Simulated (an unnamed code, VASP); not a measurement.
**MoSe2 in two plane-wave programs**

One calculation is typed for both programs; each brings its own data sets. How far apart do they land? The cell is taken from a series of runs on this material, whose earlier steps may have relaxed, scaled, displaced or heated it; both programs get it as it stands.

Program: the unnamed code. Level of theory: plane waves, with VASP 6.6.1 beside it; LDA. Results are calculated unless marked as measured.

## Step 1: Set-up

It takes space group P6_3/mmc (No. 194, hexagonal). The conventional cell has a = 3.232 Å, b = 3.232 Å, c = 12.480 Å, α = 90.00°, β = 90.00°, γ = 120.00°. Nearest to Mo lie 6 Se at 2.50 Å. Nearest to Se lie 3 Mo at 2.50 Å. Farther neighbours and most contacts between anions are not listed.

## Step 2: VASP: zone-centre phonons, LDA

Second derivatives magnify differences that forces hide, and they need a tight electronic threshold.

Lines of VASP's logs that name or quote its potential files are left out.

Contents of INCAR:

```
SYSTEM = MoSe2
PREC = Accurate
ENCUT = 500
EDIFF = 1E-08
NELM = 120
ISMEAR = 0
SIGMA = 0.01
LREAL = .FALSE.
ALGO = Normal
GGA = PW92
NBANDS = 32
LASPH = .TRUE.
LORBIT = 11
LWAVE = .FALSE.
LCHARG = .FALSE.
ISIF = 2
IBRION = 8
LEPSILON = .TRUE.
GGA_COMPAT = .FALSE.
EFERMI = MIDGAP
KPAR = 2
```

Contents of POSCAR:

```
MoSe2
1.0
    3.2324512715      0.0000000000      0.0000000000
   -1.6162256357      2.7993849177      0.0000000000
    0.0000000000      0.0000000000     12.4803217470
Mo Se
2 4
Direct
    0.3333333334      0.6666666668      0.2500000000
    0.6666666668      0.3333333334      0.7500000000
    0.3333333334      0.6666666668      0.6170326355
    0.6666666668      0.3333333334      0.1170326355
    0.3333333334      0.6666666668      0.8829673645
    0.6666666668      0.3333333334      0.3829673645
```

Contents of KPOINTS:

```
Automatic mesh
0
Gamma
9 9 2
0 0 0
```

The projector-augmented-wave data sets are Mo_sv and Se (LDA family, release 64).

The run is started by

```console
$ mpirun -np 2 vasp_std
```

Numbers of over 12 decimals in the logs are rounded to 6 here.

Log:

```text
[banner, memory and clock lines left out]
running    2 mpi-ranks, on    1 nodes
 distrk:  each k-point on    1 cores,    2 groups
 distr:  one band on    1 cores,    1 groups

 POSCAR found type information on POSCAR MoSe
 POSCAR found :  2 types and       6 ions
|                                                                             |
|               ----> ADVICE to this user running VASP <----                  |
|                                                                             |
|     You enforced a specific xc type in the INCAR file but a different       |
|     [... a line on the potential file left out ...]
|     I HOPE YOU KNOW WHAT YOU ARE DOING!                                     |
|                                                                             |

 LDA part: xc-table for (Slater(with rela. corr.)+PW92), standard interpolation
 POSCAR, INCAR and KPOINTS ok, starting setup
 FFT: planning ... GRIDC
 FFT: planning ... GRID_SOFT
 FFT: planning ... GRID
 WAVECAR not read
 entering main loop
       N       E                     dE             d eps       ncg     rms          rms(c)
DAV:   1     0.454068728492E+03    0.45407E+03   -0.28392E+04  1704   0.149E+03
DAV:   2    -0.209395291734E+02   -0.47501E+03   -0.46370E+03  1832   0.392E+02
DAV:   3    -0.466961000907E+02   -0.25757E+02   -0.25431E+02  1928   0.784E+01
DAV:   4    -0.471804704796E+02   -0.48437E+00   -0.48310E+00  1848   0.104E+01
DAV:   5    -0.471890436164E+02   -0.85731E-02   -0.85700E-02  1944   0.125E+00    0.280E+01
DAV:   6    -0.458650341174E+02    0.13240E+01   -0.11866E+01  1784   0.201E+01    0.761E+00
DAV:   7    -0.455683541840E+02    0.29668E+00   -0.73715E+00  1688   0.139E+01    0.730E+00
DAV:   8    -0.452351399621E+02    0.33321E+00   -0.12304E+00  1848   0.634E+00    0.175E+00
DAV:   9    -0.452371515727E+02   -0.20116E-02   -0.10364E-01  1896   0.154E+00    0.845E-01
DAV:  10    -0.452326255121E+02    0.45261E-02   -0.23088E-02  1920   0.950E-01    0.930E-02
DAV:  11    -0.452326918689E+02   -0.66357E-04   -0.85183E-04  1816   0.158E-01    0.410E-02
DAV:  12    -0.452326817695E+02    0.10099E-04   -0.59424E-05  1920   0.407E-02    0.238E-02
DAV:  13    -0.452326803879E+02    0.13815E-05   -0.34733E-05  1888   0.319E-02    0.139E-02
DAV:  14    -0.452326798310E+02    0.55697E-06   -0.42620E-06  1872   0.126E-02    0.135E-03
DAV:  15    -0.452326798736E+02   -0.42633E-07   -0.26766E-07  1888   0.210E-03    0.185E-03
DAV:  16    -0.452326798492E+02    0.24429E-07   -0.14028E-07  1912   0.219E-03    0.263E-04
DAV:  17    -0.452326798496E+02   -0.37744E-09   -0.42469E-09  1128   0.416E-04
   1 F= -.45232680E+02 E0= -.45232680E+02  d E =0.000000E+00
 Linear response reoptimize wavefunctions to high precision
DAV:   1    -0.452326798498E+02   -0.22646E-09   -0.36351E-10  1104   0.984E-05
DAV:   2    -0.452326798498E+02    0.13642E-10   -0.85668E-11   984   0.362E-05
 Linear response G [H, r] |phi>, progress :
  Direction:   1
       N       E                     dE             d eps       ncg     rms
RMM:   1    -0.282758682913E+03   -0.28276E+03   -0.18248E+02  2730   0.293E+02
RMM:   2    -0.259086423330E+03    0.23672E+02   -0.13107E+02  2373   0.490E+01
RMM:   3    -0.260619061276E+03   -0.15326E+01   -0.10928E+01  2816   0.120E+01
RMM:   4    -0.260768485130E+03   -0.14942E+00   -0.12422E+00  2967   0.299E+00
RMM:   5    -0.260776896138E+03   -0.84110E-02   -0.10302E-01  3057   0.929E-01
RMM:   6    -0.260778458330E+03   -0.15622E-02   -0.14079E-02  3117   0.322E-01
RMM:   7    -0.260778595679E+03   -0.13735E-03   -0.41927E-03  3202   0.682E-02
RMM:   8    -0.260778611635E+03   -0.15956E-04   -0.48133E-04  3090   0.212E-02
RMM:   9    -0.260778612649E+03   -0.10132E-05   -0.13794E-04  3091   0.899E-03
RMM:  10    -0.260778613245E+03   -0.59610E-06   -0.12666E-04  2923   0.488E-03
RMM:  11    -0.260778613250E+03   -0.50775E-08    0.12278E-04  2927   0.346E-03
RMM:  12    -0.260778613378E+03   -0.12799E-06    0.10754E-04  2748   0.294E-03
RMM:  13    -0.260778613395E+03   -0.17131E-07    0.15071E-04  2596   0.274E-03
RMM:  14    -0.260778613244E+03    0.15098E-06    0.16347E-04  2266   0.267E-03
RMM:  15    -0.260778613399E+03   -0.15523E-06    0.16524E-04  2087   0.263E-03
RMM:  16    -0.260778613244E+03    0.15563E-06    0.15548E-04  2021   0.262E-03
 Linear response G [H, r] |phi>, progress :
  Direction:   2
       N       E                     dE             d eps       ncg     rms
RMM:   1    -0.293195832042E+03   -0.29320E+03   -0.33730E+02  2765   0.294E+02
RMM:   2    -0.272672232592E+03    0.20524E+02   -0.13429E+02  2430   0.484E+01
RMM:   3    -0.274453267257E+03   -0.17810E+01   -0.11885E+01  2797   0.119E+01
RMM:   4    -0.274574919204E+03   -0.12165E+00   -0.13140E+00  2997   0.298E+00
RMM:   5    -0.274583907956E+03   -0.89888E-02   -0.10125E-01  3093   0.909E-01
[...]
RMM:  15    -0.529296957420E+01   -0.25044E-07   -0.35292E-06  2329   0.387E-04    0.282E-06
 change of polarisation eV/A/(eV/A) component  2 :    -0.343    10.099     0.000
 dielectric tensor                  component  2 :    -0.550    17.182     0.000
 Linear response to external field, progress :
  Direction:   3
       N       E                     dE             d eps       ncg     rms          rms(c)
[...]
RMM:  14    -0.677179752560E+00   -0.25305E-07   -0.86659E-07 11731   0.123E-04    0.913E-06
RMM:  15    -0.677179835440E+00   -0.82880E-07   -0.53034E-07 10768   0.965E-05    0.626E-06
RMM:  16    -0.677179968315E+00   -0.13287E-06   -0.36888E-07 10685   0.840E-05    0.109E-06
RMM:  17    -0.677179957548E+00    0.10767E-07   -0.23056E-07 11502   0.668E-05    0.159E-06
RMM:  18    -0.677179957903E+00   -0.35494E-09   -0.17949E-07  9207   0.594E-05    0.217E-06
RMM:  19    -0.677179942813E+00    0.15090E-07   -0.13744E-07  8160   0.561E-05    0.356E-06
RMM:  20    -0.677179961491E+00   -0.18677E-07   -0.11301E-07  8858   0.543E-05    0.263E-06
RMM:  21    -0.677179970923E+00   -0.94328E-08   -0.77527E-08  9754   0.528E-05    0.205E-06
 first order change of Fermi-energy  -0.14771E-03
 force on displaced ion       1 direction 1 : -18.817   0.001   0.000
 Born effective charge ion    1 direction 1 :  -1.908   0.001   0.000
 Linear response progress:
  Degree of freedom:   2/  4
       N       E                     dE             d eps       ncg     rms          rms(c)
RMM:   1    -0.101915645732E+01   -0.10192E+01    0.47158E-01  1745   0.200E+01
RMM:   2    -0.842143748288E+00    0.17701E+00   -0.29464E-01  2186   0.258E+00    0.155E-01
RMM:   3    -0.847273226801E+00   -0.51295E-02   -0.22997E-02  2566   0.602E-01    0.822E-02
RMM:   4    -0.846404050983E+00    0.86918E-03   -0.37324E-04  2868   0.114E-01    0.397E-02
RMM:   5    -0.846220306869E+00    0.18374E-03   -0.28970E-04  3021   0.303E-02    0.179E-02
RMM:   6    -0.846135863005E+00    0.84444E-04   -0.16886E-04  2871   0.109E-02    0.309E-03
RMM:   7    -0.846145954297E+00   -0.10091E-04   -0.34467E-05  2927   0.399E-03    0.113E-03
RMM:   8    -0.846153480409E+00   -0.75261E-05   -0.19813E-05  2970   0.180E-03    0.591E-04
RMM:   9    -0.846154802195E+00   -0.13218E-05   -0.75404E-06  2982   0.814E-04    0.293E-04
RMM:  10    -0.846152431137E+00    0.23711E-05   -0.80448E-06  2904   0.480E-04    0.597E-05
RMM:  11    -0.846152231548E+00    0.19959E-06   -0.21509E-06  3018   0.208E-04    0.251E-05
RMM:  12    -0.846152132682E+00    0.98865E-07   -0.93136E-07  3032   0.131E-04    0.136E-05
RMM:  13    -0.846152047799E+00    0.84883E-07    0.19563E-07  3090   0.999E-05    0.437E-06
RMM:  14    -0.846152029742E+00    0.18057E-07    0.13568E-07  3195   0.834E-05    0.271E-06
RMM:  15    -0.846152078713E+00   -0.48971E-07    0.28013E-07  2878   0.773E-05    0.128E-06
RMM:  16    -0.846152072722E+00    0.59908E-08    0.29563E-07  2501   0.719E-05    0.612E-07
RMM:  17    -0.846152083258E+00   -0.10535E-07    0.21811E-07  2156   0.700E-05    0.433E-07
RMM:  18    -0.846152089525E+00   -0.62673E-08    0.15775E-07  2063   0.689E-05    0.170E-07
RMM:  19    -0.846152088928E+00    0.59738E-09    0.23795E-07  1824   0.683E-05    0.353E-07
RMM:  20    -0.846152091832E+00   -0.29042E-08    0.17199E-07  1832   0.679E-05    0.144E-07
RMM:  21    -0.846152092159E+00   -0.32751E-09    0.22269E-07  1764   0.678E-05    0.346E-07
RMM:  22    -0.846152093440E+00   -0.12810E-08    0.16988E-07  1742   0.676E-05    0.167E-07
RMM:  23    -0.846152093291E+00    0.14944E-09    0.21966E-07  1694   0.677E-05    0.250E-07
RMM:  24    -0.846152095085E+00   -0.17946E-08    0.15347E-07  1656   0.675E-05    0.866E-08
 first order change of Fermi-energy   0.70159E-06
 force on displaced ion       1 direction 3 :  -0.000   0.000 -28.368
 Born effective charge ion    1 direction 3 :  -0.000   0.000  -1.302
 Linear response progress:
  Degree of freedom:   3/  4
       N       E                     dE             d eps       ncg     rms          rms(c)
RMM:   1    -0.766398774555E-01   -0.76640E-01   -0.18129E-02 12382   0.107E+00
RMM:   2    -0.697301918554E-01    0.69097E-02   -0.73875E-03  8310   0.304E-01    0.906E-02
RMM:   3    -0.698823394000E-01   -0.15215E-03   -0.84131E-04  9494   0.667E-02    0.539E-02
RMM:   4    -0.700600465295E-01   -0.17771E-03   -0.79593E-05  9180   0.379E-02    0.619E-03
RMM:   5    -0.700442007330E-01    0.15846E-04   -0.10320E-05  9721   0.880E-03    0.381E-03
RMM:   6    -0.700285928535E-01    0.15608E-04   -0.24344E-06  9248   0.410E-03    0.514E-04
RMM:   7    -0.700300229997E-01   -0.14301E-05   -0.51154E-07  9744   0.102E-03    0.268E-04
RMM:   8    -0.700307508250E-01   -0.72783E-06    0.47830E-08  9736   0.291E-04    0.163E-04
RMM:   9    -0.700314050079E-01   -0.65418E-06    0.36402E-08  9595   0.167E-04    0.520E-05
RMM:  10    -0.700315390493E-01   -0.13404E-06   -0.77309E-09 10419   0.752E-05    0.203E-05
RMM:  11    -0.700315897401E-01   -0.50691E-07   -0.39033E-08 10229   0.486E-05    0.494E-06
RMM:  12    -0.700316046616E-01   -0.14921E-07   -0.18227E-09  9746   0.386E-05    0.155E-06
RMM:  13    -0.700316071982E-01   -0.25367E-08   -0.12185E-08  8198   0.356E-05    0.831E-07
 first order change of Fermi-energy   0.25404E-04
 force on displaced ion       3 direction 1 :  -9.043   0.000  -0.001
 Born effective charge ion    3 direction 1 :   0.951  -0.000  -0.000
 Linear response progress:
  Degree of freedom:   4/  4
       N       E                     dE             d eps       ncg     rms          rms(c)
RMM:   1    -0.134591710677E+00   -0.13459E+00   -0.52255E-03  3750   0.121E+00
RMM:   2    -0.123071233099E+00    0.11520E-01   -0.80800E-03  2429   0.331E-01    0.268E-01
RMM:   3    -0.123022580329E+00    0.48653E-04   -0.13342E-03  2540   0.107E-01    0.201E-01
RMM:   4    -0.123077217363E+00   -0.54637E-04   -0.39824E-04  2412   0.674E-02    0.380E-02
RMM:   5    -0.123067684990E+00    0.95324E-05   -0.10907E-04  2323   0.458E-02    0.122E-02
RMM:   6    -0.123068159443E+00   -0.47445E-06   -0.10352E-05  2643   0.121E-02    0.555E-03
RMM:   7    -0.123066909753E+00    0.12497E-05   -0.50479E-06  2560   0.616E-03    0.229E-03
RMM:   8    -0.123067613775E+00   -0.70402E-06   -0.14084E-06  2528   0.260E-03    0.750E-04
RMM:   9    -0.123068249697E+00   -0.63592E-06   -0.86647E-07  2745   0.969E-04    0.330E-04
RMM:  10    -0.123068466455E+00   -0.21676E-06   -0.15518E-07  2741   0.385E-04    0.141E-04
RMM:  11    -0.123068666050E+00   -0.19960E-06   -0.14527E-07  2634   0.184E-04    0.366E-05
RMM:  12    -0.123068671183E+00   -0.51323E-08   -0.62196E-08  2856   0.814E-05    0.990E-06
 first order change of Fermi-energy   0.56695E+00
 force on displaced ion       3 direction 3 :   0.000   0.000 -16.295
 Born effective charge ion    3 direction 3 :   0.000   0.000   0.636
 Born effective charges drift removed
 Linear response finished
```

(Part 1 of 3 ends here.)

[Lines on the potential files, build, host, timing and source positions are cut from VASP's logs without a mark.]

[Logs are printed without paths, hosts, clocks, repeated set-up lines and the standing remarks that a program may print on its own settings, such as how far it seeks lower states.]

[Hosts, paths, dates, database ids (printed as entryN), source tags and the programs' standing remarks are cut or masked in the printed files.]

[VASP runs that did not converge can be left out without a line of their own.]
